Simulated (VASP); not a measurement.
# Ba3BiP (Pm-3m) in VASP: notebook

The runs below take Ba3BiP through single point, with PBEsol.

Program: VASP 6.6.1. These are calculated values, not measurements. Logs are shortened: lines on timing, memory, paths and dates and some standing lists are left out, and cuts for length are marked.

### Step 1. The cell of the first run

The structure is cubic, space group Pm-3m (No. 221). The conventional cell has a = 6.016 Å, b = 6.016 Å, c = 6.016 Å, α = 90.00°, β = 90.00°, γ = 90.00°. Ba (site symmetry 4/mmm) has 2 P at 3.01 Å within 4.0 Å. Within 5.6 Å of Bi (site symmetry m-3m) lie 12 Ba at 4.25 Å and 8 P at 5.21 Å. Within 4.0 Å of P (site symmetry m-3m) lie 6 Ba at 3.01 Å.

### Step 2. Single point, PBEsol

File INCAR:

```
PREC     = Accurate       # precision mode
ENCUT    = 520            # plane-wave cutoff, eV
EDIFF    = 1E-6           # SCF threshold, eV
ISMEAR   = -1             # smearing method
SIGMA    = 0.1            # smearing width, eV
LREAL    = False          # projectors in reciprocal space
LASPH    = True           # aspherical terms in the spheres
NELM     = 60             # most SCF steps
ALGO     = Normal         # electronic algorithm
ISIF     = 2              # what is computed and relaxed
LWAVE    = False          # write WAVECAR
LCHARG   = False          # write CHGCAR
GGA      = PS             # functional
NBANDS   = 33             # bands
```

File KPOINTS:

```
Automatic mesh
0
Gamma
  4 4 4
```

File POSCAR:

```
Ba3BiP
1.0
    6.0161085064      0.0000000000      0.0000000000
    0.0000000000      6.0161085064      0.0000000000
    0.0000000000      0.0000000000      6.0161085064
Ba Bi P
3 1 1
Direct
    0.0000000000      0.5000000000      0.5000000000
    0.5000000000      0.0000000000      0.5000000000
    0.5000000000      0.5000000000      0.0000000000
    0.0000000000      0.0000000000      0.0000000000
    0.5000000000      0.5000000000      0.5000000000
```

Potentials or basis: VASP PAW PBE potentials, release 64 (Ba_sv, Bi_d, P).

On the command line:

```
> cat potpaw_PBE.64/Ba_sv/POTCAR potpaw_PBE.64/Bi_d/POTCAR potpaw_PBE.64/P/POTCAR > POTCAR
> mpirun -np 1 vasp_std > vasp.out
```

OUTCAR:

```text
PREC = Accurate
   ENCUT = 520
   EDIFF = 1E-6
   ISMEAR = -1
   LREAL = False
   LASPH = True
   NELM = 60
   ISIF = 2
   GGA = PS

 ion  position               nearest neighbor table
   1  0.000  0.500  0.500-   5 3.01   5 3.01   4 4.25   2 4.25   3 4.25   4 4.25   2 4.25   4 4.25
                             4 4.25   2 4.25   3 4.25   3 4.25   3 4.25   2 4.25
   2  0.500  0.000  0.500-   5 3.01   5 3.01   4 4.25   1 4.25   3 4.25   4 4.25   1 4.25   3 4.25
                             3 4.25   3 4.25   1 4.25   4 4.25   4 4.25   1 4.25
   3  0.500  0.500  0.000-   5 3.01   5 3.01   4 4.25   1 4.25   1 4.25   2 4.25   2 4.25   2 4.25
                             4 4.25   2 4.25   1 4.25   4 4.25   1 4.25   4 4.25
   4  0.000  0.000  0.000-   1 4.25   2 4.25   3 4.25   1 4.25   2 4.25   1 4.25   3 4.25   1 4.25
                             2 4.25   3 4.25   2 4.25   3 4.25
   5  0.500  0.500  0.500-   1 3.01   2 3.01   3 3.01   3 3.01   2 3.01   1 3.01

  LATTYP: Found a simple cubic cell.
 ALAT       =     6.0161085064

  Lattice vectors:

 A1 = (   6.0161085064,   0.0000000000,   0.0000000000)
 A2 = (   0.0000000000,   6.0161085064,   0.0000000000)
 A3 = (   0.0000000000,   0.0000000000,   6.0161085064)

Analysis of symmetry for initial positions (statically):
=====================================================================
 Subroutine PRICEL returns:
 Original cell was already a primitive cell.

 Routine SETGRP: Setting up the symmetry group for a
 simple cubic supercell.

 Subroutine GETGRP returns: Found 48 space group operations
 (whereof 48 operations were pure point group operations)
 out of a pool of 48 trial point group operations.

The static configuration has the point symmetry O_h .

Analysis of symmetry for dynamics (positions and initial velocities):
=====================================================================
 Subroutine PRICEL returns:
 Original cell was already a primitive cell.

 Routine SETGRP: Setting up the symmetry group for a
 simple cubic supercell.

 Subroutine GETGRP returns: Found 48 space group operations
 (whereof 48 operations were pure point group operations)
 out of a pool of 48 trial point group operations.

The dynamic configuration has the point symmetry O_h .

 Subroutine INISYM returns: Found 48 space group operations
 (whereof 48 operations are pure point group operations),
 and found     1 'primitive' translations

----------------------------------------------------------------------------------------
[... 78 lines left out ...]
   ISPIN  =      1    spin polarized calculation?
   LNONCOLLINEAR =      F non collinear calculations
   LSORBIT =      F    spin-orbit coupling
   LASPH  =      T    aspherical Exc in radial PAW
   ENCUT  =  520.0 eV  38.22 Ry    6.18 a.u.  11.19 11.19 11.19*2*pi/ulx,y,z
   NELM   =     60;   NELMIN=  2; NELMDL= -5     # of ELM steps
   EDIFF  = 0.1E-05   stopping-criterion for ELM
   LREAL  =      F    real-space projection
[... 7 lines left out ...]
   TEBEG  =    0.0;   TEEND  =   0.0 temperature during run
   PSTRESS=    0.0 pullay stress
   NELECT =      50.0000    total number of electrons
   NUPDOWN=      -1.0000    fix difference up-down
   EMIN   =  10.00;   EMAX   =-10.00  energy-range for DOS
   EFERMI =   0.00;   METHOD = LEGACY
   ISMEAR =    -1;   SIGMA  =   0.10  broadening in eV -4-tet -1-fermi 0-gaus
   EFERMI_NEDOS =   21; number of points for ismear=-14 and -15
   IALGO  =     38    algorithm
   IMIX   =      4    mixing-type and parameters
     AMIX     =   0.40;   BMIX     =  1.00
     AMIX_MAG =   1.60;   BMIX_MAG =  1.00
  volume/ion in A,a.u.               =      43.55       293.88
  Fermi-wavevector in a.u.,A,eV,Ry     =   1.002496  1.894442 13.673822  1.004998
  Thomas-Fermi vector in A             =   2.134987
   LORBIT       =      0    0 simple, 1 ext, 2 COOP (PROOUT), +10 PAW based schemes
   GGA     = PS    functional components
   LHFCALC =     F    Hartree Fock is set to
   AEXX    =    0.0000 exact exchange contribution
   IVDW    =     0    specifies the selected vdW correction
   LEPSILON=     F    determine dielectric tensor
   LRPA    =     F    only Hartree local field effects (RPA)
 non-spin polarized calculation
  energy-cutoff  :      520.00
  volume of cell :      217.74
 maximum number of plane-waves:      5904
 NGX is ok and might be reduce to    48
   NGX = 23   NGY = 23   NGZ = 23

 number of electron      50.0000005 magnetization

 Free energy of the ion-electron system (eV)
  ---------------------------------------------------
  ext. energy  EPLUGINS =         0.00000000
  ---------------------------------------------------
  free energy    TOTEN  =       -20.62547110 eV

  energy without entropy =      -20.61045385  energy(sigma->0) =      -20.61796248

 E-fermi :   2.6517     XC(G=0):  -8.3071

 val. band max:        2.5954288856   @ k =   0.0000   0.0000   0.0000
 cond. band min:       2.9068631879   @ k =   0.0000   0.0000   0.0000
 fundamental gap:      0.3114343023
 Fermi energy:         2.6516694383

 k-point     1 :       0.0000    0.0000    0.0000
  band No.  band energies     occupation
      1     -25.5699      2.00000
      2     -25.4852      2.00000
      3     -25.4852      2.00000
      4     -19.0087      2.00000
      5     -19.0087      2.00000
      6     -19.0087      2.00000
[... 349 lines left out ...]
     32       4.8691      0.00000
     33       6.3915      0.00000

------------------------ aborting loop because EDIFF is reached ----------------------------------------

  FORCE on cell =-STRESS in cart. coord.  units (eV):
  Direction    XX          YY          ZZ          XY          YZ          ZX
  --------------------------------------------------------------------------------------
  -------------------------------------------------------------------------------------
  Total        0.6066737      0.6066737      0.6066737      0.0000000      0.0000000     -0.0000000
  in kB        4.4639440      4.4639440      4.4639440      0.0000000      0.0000000     -0.0000000
  external PRESSURE =       4.4639440 kB  Pullay stress =       0.0000000 kB

 VOLUME and BASIS-vectors are now :
 -----------------------------------------------------------------------------
  energy-cutoff  :      520.00
  volume of cell :      217.74
      direct lattice vectors                 reciprocal lattice vectors
     6.016108506  0.000000000  0.000000000     0.166220406  0.000000000  0.000000000
     0.000000000  6.016108506  0.000000000     0.000000000  0.166220406  0.000000000
     0.000000000  0.000000000  6.016108506     0.000000000  0.000000000  0.166220406

 POSITION                                       TOTAL-FORCE (eV/Angst)
 -----------------------------------------------------------------------------------
      0.00000      3.00805      3.00805         0.000000      0.000000      0.000000
      3.00805      0.00000      3.00805         0.000000      0.000000      0.000000
      3.00805      3.00805      0.00000         0.000000      0.000000      0.000000
      0.00000      0.00000      0.00000         0.000000      0.000000      0.000000
      3.00805      3.00805      3.00805         0.000000      0.000000      0.000000
 -----------------------------------------------------------------------------------
    total drift:                                0.000000      0.000000     -0.000000

  FREE ENERGIE OF THE ION-ELECTRON SYSTEM (eV)
  ---------------------------------------------------
  free  energy   TOTEN  =       -20.6254711046 eV

  energy  without entropy=      -20.6104538463  energy(sigma->0) =      -20.61796248
```

OSZICAR:

```text
N       E                     dE             d eps       ncg     rms          rms(c)
DAV:   1     0.439061786870E+03    0.43906E+03   -0.21684E+04   660   0.134E+03
DAV:   2     0.184498349654E+02   -0.42061E+03   -0.40625E+03   836   0.315E+02
DAV:   3    -0.205411913820E+02   -0.38991E+02   -0.38582E+02   887   0.110E+02
DAV:   4    -0.226887590150E+02   -0.21476E+01   -0.21425E+01  1030   0.243E+01
DAV:   5    -0.227478219674E+02   -0.59063E-01   -0.59048E-01   848   0.358E+00    0.732E+00
DAV:   6    -0.208254893179E+02    0.19223E+01   -0.46027E+00   811   0.567E+00    0.424E+00
DAV:   7    -0.206493124169E+02    0.17618E+00   -0.14573E+00   912   0.334E+00    0.211E+00
DAV:   8    -0.206365071360E+02    0.12805E-01   -0.32108E-01   740   0.145E+00    0.666E-01
DAV:   9    -0.206240012768E+02    0.12506E-01   -0.59539E-02   824   0.944E-01    0.365E-01
DAV:  10    -0.206250587747E+02   -0.10575E-02   -0.90217E-03   780   0.255E-01    0.150E-01
DAV:  11    -0.206257734282E+02   -0.71465E-03   -0.24713E-03   784   0.155E-01    0.101E-01
DAV:  12    -0.206254649518E+02    0.30848E-03   -0.12263E-03   771   0.851E-02    0.280E-02
DAV:  13    -0.206254713675E+02   -0.64157E-05   -0.22172E-04   864   0.444E-02    0.130E-02
DAV:  14    -0.206254711046E+02    0.26287E-06   -0.66483E-06   723   0.879E-03
   1 F= -.20625471E+02 E0= -.20617962E+02  d E =-.150173E-01
```

Wall time 72 s (1 thread of Intel Xeon Platinum 8375C at 2.90GHz (Ice Lake), shared host); peak memory 0.35 GiB.

Results:

| Property | Result |
| --- | --- |
| Free energy | -20.6255 eV |
| Pressure | 0.4 GPa |
| Band gap on the k mesh | zero (filled and empty bands touch) |

Caveat: the PAW data sets were made with another functional, which shifts forces and pressure a little; spin-orbit coupling is left out, which moves the levels of the heavy elements.

### Step 3. Single point, PBEsol

This run uses another cell than the first one, of 46.35 Å³/atom.

File INCAR:

```
PREC = Accurate ; ENCUT = 520
EDIFF = 1E-7 ; ISMEAR = -1
SIGMA = 0.1 ; LREAL = False
LASPH = True ; NELM = 60
ALGO = Normal ; ISIF = 2
LWAVE = False ; LCHARG = True
GGA = PS ; LELF = True
LVHAR = True ; NBANDS = 33
```

File KPOINTS:

```
regular mesh
0
Gamma
  4 4 4
```

Changes to POSCAR since step 2:

```diff
@@ -2,5 +2,5 @@
 1.0
-    6.0161085064      0.0000000000      0.0000000000
-    0.0000000000      6.0161085064      0.0000000000
-    0.0000000000      0.0000000000      6.0161085064
+    6.1424850000      0.0000000000      0.0000000000
+    0.0000000000      6.1424850000      0.0000000000
+    0.0000000000      0.0000000000      6.1424850000
 Ba Bi P
```

Potentials or basis: VASP PAW PBE potentials, release 64 (Ba_sv, Bi_d, P).

On the command line:

```
> cat potpaw_PBE.64/Ba_sv/POTCAR potpaw_PBE.64/Bi_d/POTCAR potpaw_PBE.64/P/POTCAR > POTCAR
> mpirun -np 1 vasp_std > vasp.out
```

Run time: 1.8 min. Hardware: 1 thread of Intel Xeon Platinum 8375C at 2.90GHz (Ice Lake), shared host; peak memory 0.36 GiB.

It converged, with:

```yaml
Free_energy: -20.5922 eV
Pressure: -1.2 GPa
Band_gap_on_the_k_mesh: zero (filled and empty bands touch)
```

Levels at points of the mesh, in eV from the Fermi level:
| k point | band 22 | band 23 | band 24 | band 25 | band 26 | band 27 | band 28 | band 29 |
| --- | --- | --- | --- | --- | --- | --- | --- | --- |
| (0.00, 0.00, 0.00) | -0.66 | -0.20 | -0.07 | -0.07 | -0.07 | 0.34 | 0.34 | 0.45 |
| (0.50, 0.00, 0.00) | -0.81 | -0.81 | -0.76 | -0.76 | 0.72 | 0.98 | 1.31 | 1.98 |
| (0.50, 0.50, 0.00) | -1.20 | -1.20 | -1.07 | -0.99 | 1.71 | 1.71 | 1.82 | 2.02 |
| (0.50, 0.50, 0.50) | -2.61 | -0.86 | -0.86 | -0.86 | 1.34 | 1.47 | 1.47 | 1.47 |

Caveat: the PAW data sets were made with another functional, which shifts forces and pressure a little; spin-orbit coupling is left out, which moves the levels of the heavy elements.
